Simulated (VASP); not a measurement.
A run of VASP 6.6.1:

File INCAR:

```
SYSTEM = MoRh
PREC = Accurate
ENCUT = 600
EDIFF = 1E-6
ISMEAR = 0
SIGMA = 0.1
LREAL = .FALSE.
LASPH = .TRUE.
NELM = 100
ALGO = Normal
ISIF = 3
LWAVE = .FALSE.
LCHARG = .FALSE.
GGA = PE
IBRION = 2
NSW = 60
EDIFFG = -0.04
```

The input KPOINTS:

```
regular mesh
0
G
  4 6 4
  0 0 0
```

File POSCAR:

```
MoRh
1.0
    4.4157910300      0.0000000000      0.0000000000
    0.0000000000      2.7349140600      0.0000000000
    0.0000000000      0.0000000000      4.8131628000
Mo Rh
2 2
Direct
    0.7500000000      0.0000000000      0.1708739700
    0.2500000000      0.0000000000      0.8291260000
    0.7500000000      0.5000000000      0.6733841900
    0.2500000000      0.5000000000      0.3266158400
```

Potentials or basis: VASP PAW PBE potentials, release 64 (Mo_sv, Rh_pv).

The run is started by

```bash
$ cat potpaw_PBE.64/Mo_sv/POTCAR potpaw_PBE.64/Rh_pv/POTCAR > POTCAR
$ mpirun -np 1 vasp_std > vasp.out
```

Hardware: 1 thread of Intel(R) Xeon(R) Platinum 8559C (Emerald Rapids), on a shared host.

**Question.** Estimate the wall time of this run.

**Answer.** Wall time 2.1 min on 1 thread of Intel(R) Xeon(R) Platinum 8559C (Emerald Rapids) (shared host), peak memory 0.23 GiB. Counts: scf iterations 54, k points 36, ion steps 6.
